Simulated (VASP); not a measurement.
Here is a VASP 6.6.1 calculation.

INCAR

```
SYSTEM = Y8Rh7
ALGO     = Normal         ! electronic algorithm
EDIFF    = 1E-7           ! SCF threshold, eV
ENCUT    = 520            ! plane-wave cutoff, eV
GGA      = PS             ! functional
ISIF     = 2              ! what is computed and relaxed
ISMEAR   = -1             ! smearing method
LASPH    = .TRUE.         ! aspherical terms in the spheres
LCHARG   = .FALSE.        ! write CHGCAR
LREAL    = .FALSE.        ! projectors in reciprocal space
LWAVE    = .FALSE.        ! write WAVECAR
NBANDS   = 110            ! bands
NELM     = 100            ! most SCF steps
PREC     = Accurate       ! precision mode
SIGMA    = 0.05           ! smearing width, eV
```

The input KPOINTS:

```
k-points
0
G
  2 2 2
  0 0 0
```

File POSCAR:

```
Y8Rh7
1.0
    6.8416888400      0.0000000000      0.0000000000
    0.0000000000      6.8416888400      0.0000000000
    0.0000000000      0.0000000000      6.8416888400
Y Rh
8 7
Direct
    0.2685544524      0.2313168630      0.2682046850
    0.2323530107      0.2676061485      0.7680670844
    0.2323340095      0.7314809424      0.2321013184
    0.2685183502      0.7677722742      0.7319172381
    0.7683528326      0.2676057101      0.2320858252
    0.7321886624      0.2313224172      0.7319260079
    0.7321703920      0.7677811901      0.2682473645
    0.7683753417      0.7314999435      0.7680624072
    0.0003784153     -0.0004598280      0.0000855052
    0.0003788538     -0.0004183178      0.5000529957
    0.0003440671      0.4995427416      0.0000846282
    0.0003643837      0.4994845688      0.5000300481
    0.5003587681     -0.0004884759      0.0000521801
    0.5003910701      0.4996058839      0.0000330328
    0.5003609606      0.4995456648      0.5000844207
```

Potentials or basis: VASP PAW PBE potentials, release 64 (Y_sv, Rh_pv).

Run with:

```console
$ cat potpaw_PBE.64/Y_sv/POTCAR potpaw_PBE.64/Rh_pv/POTCAR > POTCAR
$ mpirun -np 1 vasp_std > vasp.out
```

Predict the band gap on the k mesh.

none (metal or under the smearing width).

Estimate the largest force.

0.005 eV/Å.

What does it give for the pressure?

-2.5 GPa.

Forces on the atoms (eV/Å):
```
Y   -0.002  0.002  0.000
Y   -0.002  0.002  0.003
Y   -0.002 -0.002 -0.004
Y    0.000 -0.002  0.001
Y    0.003  0.002 -0.003
Y    0.001  0.002  0.000
Y    0.001 -0.002 -0.001
Y    0.003 -0.002  0.003
Rh   0.000  0.000  0.000
Rh  -0.001  0.000  0.000
Rh   0.000  0.000  0.000
Rh   0.000  0.001  0.001
Rh   0.000  0.000  0.001
Rh  -0.001 -0.001  0.001
Rh   0.000  0.000  0.000
```

Caveat: the k mesh is coarse (spacing up to 0.46 Å⁻¹), so the values aren't converged; the PAW data sets were made with another functional, which shifts forces and pressure a little.

Cost: the PBEsol single point behind this (15 atoms in its input) took 8.6 min (wall time) on one MPI rank of AMD EPYC 7R43 (Zen 3). The host was shared with other jobs, which can slow a run.
